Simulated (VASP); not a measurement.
# Gap of GaP, level by level, part 2 of 6

Aim: the band gap of GaP at many levels of theory on one cell, with the cost of each. LASPH is on for some levels and off for others; the table marks which. The start is a cell from a database of measured crystal structures.

VASP 6.6.1, plane waves and PAW; the level of theory is named at each step.

Still holding for the runs below: Spin-orbit coupling is off here; it would split degenerate levels.

So far, least gap on mesh and path (eV): step 2 (bands, level LDA, k 4×4×4) 1.41.

## Step 3: Bands with PBE, k 4×4×4

This step: PBE; plane waves and PAW (Ga_d, P) (VASP 6.6.1).

PBE, the usual starting point, adds the gradient of the density.

Contents of INCAR:

```
SYSTEM = GaP
PREC = Accurate
ENCUT = 400
EDIFF = 1E-06
NELM = 100
ISMEAR = 0
SIGMA = 0.02
LREAL = .FALSE.
ALGO = Normal
GGA = PE
NBANDS = 21
LORBIT = 11
LWAVE = .FALSE.
LCHARG = .FALSE.
KPAR = 4
```

Contents of POSCAR:

```
GaP
1.0
    0.0000000000      2.7252500000      2.7252500000
    2.7252500000      0.0000000000      2.7252500000
    2.7252500000      2.7252500000      0.0000000000
Ga P
1 1
Direct
    0.0000000000      0.0000000000      0.0000000000
    0.2500000000      0.2500000000      0.2500000000
```

Contents of KPOINTS:

```
Automatic mesh
0
Gamma
4 4 4
0 0 0
```

Contents of KPOINTS_OPT:

```
Line mode
16
Line-mode
Reciprocal
  0.00000000   0.00000000   0.00000000 GAMMA
  0.50000000   0.00000000   0.50000000 X

  0.50000000   0.00000000   0.50000000 X
  0.50000000   0.25000000   0.75000000 W

  0.50000000   0.25000000   0.75000000 W
  0.37500000   0.37500000   0.75000000 K

  0.37500000   0.37500000   0.75000000 K
  0.00000000   0.00000000   0.00000000 GAMMA

  0.00000000   0.00000000   0.00000000 GAMMA
  0.50000000   0.50000000   0.50000000 L

  0.50000000   0.50000000   0.50000000 L
  0.62500000   0.25000000   0.62500000 U

  0.62500000   0.25000000   0.62500000 U
  0.50000000   0.25000000   0.75000000 W

  0.50000000   0.25000000   0.75000000 W
  0.50000000   0.50000000   0.50000000 L

  0.50000000   0.50000000   0.50000000 L
  0.37500000   0.37500000   0.75000000 K

  0.62500000   0.25000000   0.62500000 U
  0.50000000   0.00000000   0.50000000 X
```

PAW data sets: Ga_d and P (PBE family, release 64).

Started as:

```bash
$ mpirun -np 4 vasp_std
```

Numbers of over 12 decimals in the logs are rounded to 6 here.

Log:

```text
[banner, memory and clock lines left out]
running    4 mpi-ranks, on    1 nodes
 distrk:  each k-point on    1 cores,    4 groups
 distr:  one band on    1 cores,    1 groups

 POSCAR found type information on POSCAR GaP
 POSCAR found :  2 types and       2 ions
 LDA part: xc-table for (Slater+PW92), standard interpolation
 POSCAR, INCAR and KPOINTS ok, starting setup
 FFT: planning ... GRIDC
 FFT: planning ... GRID_SOFT
 FFT: planning ... GRID
 WAVECAR not read
 entering main loop
       N       E                     dE             d eps       ncg     rms          rms(c)
DAV:   1     0.903262928797E+02    0.90326E+02   -0.72622E+03   367   0.106E+03
DAV:   2    -0.813658652443E+00   -0.91140E+02   -0.84712E+02   356   0.267E+02
DAV:   3    -0.912470525450E+01   -0.83110E+01   -0.82320E+01   381   0.592E+01
DAV:   4    -0.927100651746E+01   -0.14630E+00   -0.14618E+00   419   0.801E+00
DAV:   5    -0.927297279269E+01   -0.19663E-02   -0.19662E-02   371   0.893E-01    0.428E+00
DAV:   6    -0.900080736065E+01    0.27217E+00   -0.26104E-01   500   0.811E+00    0.288E+00
DAV:   7    -0.897061499047E+01    0.30192E-01   -0.82478E-02   399   0.164E+00    0.113E+00
DAV:   8    -0.897156606676E+01   -0.95108E-03   -0.13237E-02   381   0.107E+00    0.251E-01
DAV:   9    -0.897216271079E+01   -0.59664E-03   -0.13254E-03   381   0.374E-01    0.776E-02
DAV:  10    -0.897225686198E+01   -0.94151E-04   -0.10380E-04   428   0.100E-01    0.399E-02
DAV:  11    -0.897233797358E+01   -0.81112E-04   -0.90546E-05   361   0.638E-02    0.651E-03
DAV:  12    -0.897233785966E+01    0.11392E-06   -0.22002E-06   420   0.128E-02
   1 F= -.89723379E+01 E0= -.89723379E+01  d E =-.133318E-19
 Start KPOINTS_OPT (optional k-point list driver)
k-point batch [1-8\160]
       N       E                     dE             ncg
DAV:   1     0.115118863029E+03   -0.86468E+03      385
DAV:   2    -0.651581265943E+03   -0.76670E+03      374
DAV:   3    -0.726876770501E+03   -0.75296E+02      381
DAV:   4    -0.728392918478E+03   -0.15161E+01      386
DAV:   5    -0.728413581896E+03   -0.20663E-01      381
DAV:   6    -0.728414334416E+03   -0.75252E-03      468
DAV:   7    -0.728414353120E+03   -0.18704E-04      426
DAV:   8    -0.728414353751E+03   -0.63109E-06      335
[...]
k-point batch [153-160\160]
       N       E                     dE             ncg
DAV:   1    -0.972399097038E+01   -0.49423E+04      388
DAV:   2    -0.763740019722E+03   -0.75402E+03      359
DAV:   3    -0.835976239815E+03   -0.72236E+02      414
DAV:   4    -0.837298074193E+03   -0.13218E+01      389
DAV:   5    -0.837313737355E+03   -0.15663E-01      438
DAV:   6    -0.837314287250E+03   -0.54989E-03      458
DAV:   7    -0.837314296296E+03   -0.90461E-05      433
DAV:   8    -0.837314296721E+03   -0.42442E-06      343
```

Elapsed: 7.6 s, on 4 MPI ranks of Intel Xeon 6975P-C (Granite Rapids), shared host; peak memory 0.59 GiB; 28 s of CPU time.

OUTCAR, selected parts (step 3):

```text
The static configuration has the point symmetry T_d .

 Found      8 irreducible k-points:

   NELECT =      18.0000    total number of electrons

 E-fermi :   4.8228

 k-point     1 :       0.0000    0.0000    0.0000
  band No.  band energies     occupation
    ...
      5      -9.8012      2.00000
      6      -7.8030      2.00000
      7       4.6992      2.00000
      8       4.6992      2.00000
      9       4.6992      2.00000
     10       6.5134      0.00000
     11       8.5540      0.00000
     12       8.5540      0.00000
     13       8.5540      0.00000
     14      13.4894      0.00000
    ...

 k-point     2 :       0.2500    0.0000    0.0000
  band No.  band energies     occupation
    ...
      5      -9.8002      2.00000
      6      -7.0264      2.00000
      7       0.8101      2.00000
      8       4.0321      2.00000
      9       4.0321      2.00000
     10       6.8338      0.00000
     11       9.4139      0.00000
     12       9.4139      0.00000
     13      11.0444      0.00000
     14      13.6555      0.00000
    ...

  Total        0.6716573      0.6716573      0.6716573      0.0000000      0.0000000      0.0000000
  in kB       26.5833254     26.5833254     26.5833254      0.0000000      0.0000000      0.0000000
  external PRESSURE =      26.5833254 kB  Pullay stress =       0.0000000 kB

 POSITION                                       TOTAL-FORCE (eV/Angst)
 -----------------------------------------------------------------------------------
      0.00000      0.00000      0.00000         0.000000      0.000000     -0.000000
      1.36262      1.36262      1.36262        -0.000000     -0.000000      0.000000
 -----------------------------------------------------------------------------------
    total drift:                                0.000003      0.000003      0.000002

  FREE ENERGIE OF THE ION-ELECTRON SYSTEM (eV)
  ---------------------------------------------------
  free  energy   TOTEN  =        -8.9723378597 eV

  energy  without entropy=       -8.9723378597  energy(sigma->0) =       -8.97233786

 total charge
# of ion       s       p       d       tot
------------------------------------------
    1        0.848   0.859  10.014  11.721
    2        1.009   1.546   0.000   2.555
--------------------------------------------------
tot          1.857   2.405  10.014  14.276

[... 8 parts as in an earlier step ...]

[... 5 further parts left out ...]
```

At this level the cell is under a pressure of 2.7 GPa, so at these settings it is away from equilibrium.

This step gave:

```
free energy (TOTEN)               : -8.972 eV
Fermi energy                      : 4.823 eV
pressure                          : 2.658 GPa
least gap on mesh and path        : 1.565 eV
least direct gap on mesh and path : 1.814 eV
```

The electronic bands at the labelled points (eV, zero at the valence-band top; v1 is the highest filled band, c1 the lowest empty one):

```
          point     v3     v2     v1    c1    c2     c3     c4
              Γ   0.00   0.00   0.00  1.81  3.85   3.85   3.85
0.47 of the way  -3.40  -1.56  -1.56  2.26  3.82   6.45   6.45
              X  -6.78  -2.70  -2.70  1.63  1.80  10.57  10.57
0.47 of the way  -6.70  -3.13  -3.07  2.62  2.79   8.68   8.78
              W  -6.58  -3.59  -3.44  4.69  4.85   6.08   6.14
0.47 of the way  -6.57  -3.83  -2.87  3.26  4.85   6.87   7.24
              K  -6.57  -3.95  -2.27  2.16  4.79   8.22   8.26
0.47 of the way  -4.52  -2.67  -0.77  3.28  5.12   5.14   5.87
              Γ   0.00   0.00   0.00  1.81  3.85   3.85   3.85
0.47 of the way  -3.60  -0.61  -0.61  2.19  4.67   4.67   6.07
              L  -6.65  -1.12  -1.12  1.65  4.69   4.69   8.27
0.47 of the way  -6.49  -2.83  -1.57  2.76  4.76   5.79   7.93
              U  -6.57  -3.95  -2.27  2.16  4.79   8.22   8.26
0.47 of the way  -6.57  -3.86  -2.76  3.04  4.84   7.06   7.44
              W  -6.58  -3.59  -3.44  4.69  4.85   6.08   6.14
0.53 of the way  -6.46  -3.07  -1.85  3.33  4.26   6.30   7.94
              L  -6.65  -1.12  -1.12  1.65  4.69   4.69   8.27
0.53 of the way  -6.46  -3.12  -1.67  2.74  5.01   6.08   7.66
              K  -6.57  -3.95  -2.27  2.16  4.79   8.22   8.26
      jump to U  -6.57  -3.95  -2.27  2.16  4.79   8.22   8.26
0.47 of the way  -6.72  -3.31  -2.57  1.84  2.85   9.43   9.57
              X  -6.78  -2.70  -2.70  1.63  1.80  10.57  10.57
```

Of the projections kept (Ga, P), the largest for each band there; the rest of the weight can lie on other orbitals:

```
point       v3      v2      v1       c1       c2       c3       c4
    Γ   P 0.72  P 0.72  P 0.72  Ga 0.51  Ga 0.92  Ga 0.92  Ga 0.92
    X  Ga 0.76  P 0.59  P 0.59  Ga 0.73  Ga 0.74  Ga 0.64  Ga 0.64
    W  Ga 0.78  P 0.60  P 0.52   P 0.65   P 0.52  Ga 0.77  Ga 0.97
    K  Ga 0.75  P 0.56  P 0.59  Ga 0.73  Ga 0.51  Ga 0.65  Ga 0.58
    Γ   P 0.72  P 0.72  P 0.72  Ga 0.51  Ga 0.92  Ga 0.92  Ga 0.92
    L  Ga 0.63  P 0.63  P 0.63  Ga 0.65  Ga 0.84  Ga 0.84   P 0.59
```

The electronic bands as a text plot (rows in eV, shown from -6.8 to 7.5 only):

```
    7.2 |   ++         +  +                  +  +  +        +
    6.6 |            +++   ++         +      +   +  ++
    6.0 |   +         +   +++++             +     ++       +
    5.4 |                +   + +     +       ++       +   + +
    4.8 | ++         ++++     + +   +++++++++  ++++++  +++ + +
    4.2 |+  +        ++        +++ ++            + + ++   +   +
    3.6 |+++ +      +            ++                 ++
    3.0 | ++  +        +   +++++            +   +     +    +
    2.4 |   +  +   +    +++     +  +++     + +++       +  + ++ +
    1.8 |+   ++++++              ++   +++++             ++    +++
    1.2 |
    0.6 |
    0.0 |*                      ****
   -0.5 | **                 ***** ****
   -1.1 | * *               *  *       *****           ****
   -1.7 |  * *            **  * *   *      ***       *** * **
   -2.3 |     ***       **                    **    * *   *  ***
   -2.9 |   *    ***   *     * *     *      *   ** * *     *   **
   -3.5 |           ***    ** *              *   ****       * *
   -4.1 |    *         ****           *       ***            *
   -4.7 |     *              *
   -5.3 |      *            *          *
   -5.9 |                  *            *
   -6.5 |       ***********              ************************
         Γ       X    W  K        Γ      L     U  W     L   K|U X
```

The gap is 1.56 eV, indirect, from Γ to a point between the labelled ones. Against LDA that is +0.16 eV; the cost is about the same.

## Step 4: Bands with r2SCAN, k 4×4×4

This step: r2SCAN; plane waves and PAW (Ga_d, P) (VASP 6.6.1).

r2SCAN adds the kinetic-energy density, costs more than a GGA and is run with LASPH.

INCAR: that of step 3 with these lines changed.

```diff
@@ -9,3 +9,4 @@
 ALGO = Normal
-GGA = PE
+METAGGA = R2SCAN
+LASPH = .TRUE.
 NBANDS = 21
```

POSCAR is that of step 3.

KPOINTS is that of step 3.

KPOINTS_OPT is that of step 3.

Started as:

```bash
$ mpirun -np 4 vasp_std
```

Log:

```text
[banner, memory and clock lines left out]
running    4 mpi-ranks, on    1 nodes
[...]
[... a notice as in an earlier step ...]

 LDA part: xc-table for (None), standard interpolation
 POSCAR, INCAR and KPOINTS ok, starting setup
[...]
entering main loop
       N       E                     dE             d eps       ncg     rms          rms(c)
DAV:   1     0.783696892985E+02    0.78370E+02   -0.74539E+03   367   0.109E+03
DAV:   2    -0.149360957933E+02   -0.93306E+02   -0.86780E+02   356   0.275E+02
DAV:   3    -0.234699307504E+02   -0.85338E+01   -0.84562E+01   386   0.608E+01
DAV:   4    -0.236189483147E+02   -0.14902E+00   -0.14891E+00   406   0.823E+00
[...]
DAV:  10    -0.213300406606E+02    0.85529E-05   -0.12898E-04   394   0.648E-02    0.355E-02
DAV:  11    -0.213300361054E+02    0.45553E-05   -0.16049E-05   386   0.245E-02    0.832E-03
DAV:  12    -0.213300366799E+02   -0.57451E-06   -0.87484E-07   366   0.643E-03
   1 F= -.21330037E+02 E0= -.21330037E+02  d E =-.601371E-46
 Start KPOINTS_OPT (optional k-point list driver)
k-point batch [1-8\160]
       N       E                     dE             ncg
DAV:   1     0.727996906912E+02   -0.90700E+03      390
DAV:   2    -0.720046362047E+03   -0.79285E+03      369
DAV:   3    -0.798082545208E+03   -0.78036E+02      371
DAV:   4    -0.799659665735E+03   -0.15771E+01      399
DAV:   5    -0.799679641993E+03   -0.19976E-01      371
DAV:   6    -0.799680317071E+03   -0.67508E-03      457
DAV:   7    -0.799680336435E+03   -0.19364E-04      392
DAV:   8    -0.799680337161E+03   -0.72547E-06      350
[...]
k-point batch [153-160\160]
       N       E                     dE             ncg
DAV:   1    -0.560798125482E+02   -0.49886E+04      388
DAV:   2    -0.837582850045E+03   -0.78150E+03      359
DAV:   3    -0.911548802424E+03   -0.73966E+02      414
DAV:   4    -0.912896738277E+03   -0.13479E+01      404
DAV:   5    -0.912912723417E+03   -0.15985E-01      407
DAV:   6    -0.912913317826E+03   -0.59441E-03      502
DAV:   7    -0.912913324590E+03   -0.67636E-05      412
DAV:   8    -0.912913324617E+03   -0.27759E-07      374
```

Run time: 28 s. Hardware: 4 MPI ranks; peak memory 0.61 GiB; 1.8 min of CPU time.

Parts of OUTCAR (step 4):

```text
  Total        0.0577635      0.0577635      0.0577635      0.0000000      0.0000000     -0.0000000
  in kB        2.2862052      2.2862052      2.2862052      0.0000000      0.0000000     -0.0000000
  external PRESSURE =       2.2862052 kB  Pullay stress =       0.0000000 kB

 POSITION                                       TOTAL-FORCE (eV/Angst)
 -----------------------------------------------------------------------------------
      0.00000      0.00000      0.00000        -0.000000      0.000000     -0.000000
      1.36262      1.36262      1.36262         0.000000     -0.000000      0.000000
 -----------------------------------------------------------------------------------
    total drift:                               -0.000003     -0.000003     -0.000003

  FREE ENERGIE OF THE ION-ELECTRON SYSTEM (eV)
  ---------------------------------------------------
  free  energy   TOTEN  =       -21.3300366799 eV

  energy  without entropy=      -21.3300366799  energy(sigma->0) =      -21.33003668

[... 2 parts as in an earlier step ...]

[... 1 further part left out ...]
[key lines of the parts left out:]
E-fermi :   4.7009
```

The PAW data sets were made with PBE, which is usual practice but a small mismatch for other functionals.

Electronic bands along the path, in eV, zero at the valence-band top; v1 is the highest filled band, c1 the lowest empty one:

```
          point     v3     v2     v1    c1    c2     c3     c4
              Γ   0.00   0.00   0.00  2.34  4.17   4.17   4.17
0.47 of the way  -3.44  -1.62  -1.62  2.55  4.23   6.90   6.90
              X  -6.97  -2.81  -2.81  1.88  2.08  11.34  11.34
0.47 of the way  -6.88  -3.25  -3.18  2.90  3.11   9.28   9.38
              W  -6.76  -3.72  -3.55  5.02  5.30   6.54   6.57
0.47 of the way  -6.75  -3.96  -2.97  3.58  5.24   7.36   7.75
              K  -6.76  -4.09  -2.36  2.45  5.17   8.78   8.83
0.47 of the way  -4.62  -2.75  -0.80  3.68  5.50   5.54   6.33
              Γ   0.00   0.00   0.00  2.34  4.17   4.17   4.17
0.47 of the way  -3.67  -0.63  -0.63  2.59  5.02   5.02   6.59
              L  -6.86  -1.17  -1.17  2.02  5.03   5.03   8.80
0.47 of the way  -6.69  -2.90  -1.63  3.11  5.15   6.19   8.46
              U  -6.76  -4.09  -2.36  2.45  5.17   8.78   8.83
0.47 of the way  -6.75  -3.99  -2.86  3.35  5.23   7.55   7.96
              W  -6.76  -3.72  -3.55  5.02  5.30   6.54   6.57
0.53 of the way  -6.65  -3.15  -1.92  3.70  4.61   6.75   8.46
              L  -6.86  -1.17  -1.17  2.02  5.03   5.03   8.80
0.53 of the way  -6.65  -3.20  -1.74  3.07  5.43   6.50   8.18
              K  -6.76  -4.09  -2.36  2.45  5.17   8.78   8.83
      jump to U  -6.76  -4.09  -2.36  2.45  5.17   8.78   8.83
0.47 of the way  -6.91  -3.43  -2.68  2.11  3.15  10.10  10.22
              X  -6.97  -2.81  -2.81  1.88  2.08  11.34  11.34
```

Of the projections kept (Ga, P), the largest for each band there; the rest of the weight can lie on other orbitals:

```
point       v3      v2      v1       c1       c2       c3       c4
    Γ   P 0.71  P 0.71  P 0.71  Ga 0.50  Ga 0.92  Ga 0.92  Ga 0.92
    X  Ga 0.75  P 0.59  P 0.59  Ga 0.73  Ga 0.75  Ga 0.65  Ga 0.65
    W  Ga 0.76  P 0.60  P 0.53   P 0.64  Ga 0.50  Ga 0.97  Ga 0.77
    K  Ga 0.74  P 0.56  P 0.60  Ga 0.73  Ga 0.52  Ga 0.65  Ga 0.57
    Γ   P 0.71  P 0.71  P 0.71  Ga 0.50  Ga 0.92  Ga 0.92  Ga 0.92
    L  Ga 0.62  P 0.63  P 0.63  Ga 0.66  Ga 0.84  Ga 0.84   P 0.59
```

The electronic bands as a text plot (rows in eV, shown from -7.0 to 7.8 only):

```
    7.5 |    +         +  +                  +  +  +        +
    6.9 |            ++    ++         +      +   +  ++
    6.3 |   +         +  +++++++     +      ++    ++       ++
    5.7 |                    +             +  +       ++  ++ +
    5.1 | ++         ++++     + +   +++++++++  ++++++  ++++
    4.4 |+  +        +         ++++++            + ++++       +
    3.8 |+++ ++     +  +     ++                      +
    3.2 | ++               ++  ++           ++  +     +   ++   +
    2.6 |+  ++ ++ ++    +++      ++++++    +  ++       + +  +++
    2.0 |     +++++                    ++++             +      ++
    1.4 |
    0.7 |
    0.1 |*                      ****
   -0.5 | **                 ***** ****
   -1.1 | * *               *  *       *****           ***
   -1.7 |  * *            **  * *   *      ***       *** ***
   -2.3 |     **        **                    **    * *   * ***
   -3.0 |   *   ****   *     * *     *      *   *  * *     *   **
   -3.6 |           ***    ** *              *   ** *         **
   -4.2 |    *         ****           *       ***  *        **
   -4.8 |     *              *
   -5.4 |      *            *          *
   -6.0 |                  *            *
   -6.7 |       ***********              ************************
         Γ       X    W  K        Γ      L     U  W     L   K|U X
```

The gap is 1.83 eV, indirect, from Γ to a point between the labelled ones. Against LDA that is +0.42 eV; this run took 3.9 times the core time.

(Continued in part 3 of 6.)

[Lines on the potential files, build, host, timing and source positions are cut from VASP's logs without a mark.]

[Logs are printed without paths, hosts, clocks, repeated set-up lines and the standing remarks that a program may print on its own settings, such as how far it seeks lower states.]

[Hosts, paths, dates, database ids (printed as entryN), source tags and the programs' standing remarks are cut or masked in the printed files.]

[A measured line is paired with the nearest computed mode of its activity, which favours agreement.]

[In band tables of VASP the shares of atoms and orbitals are scaled to a sum of 1 inside the atoms' spheres.]
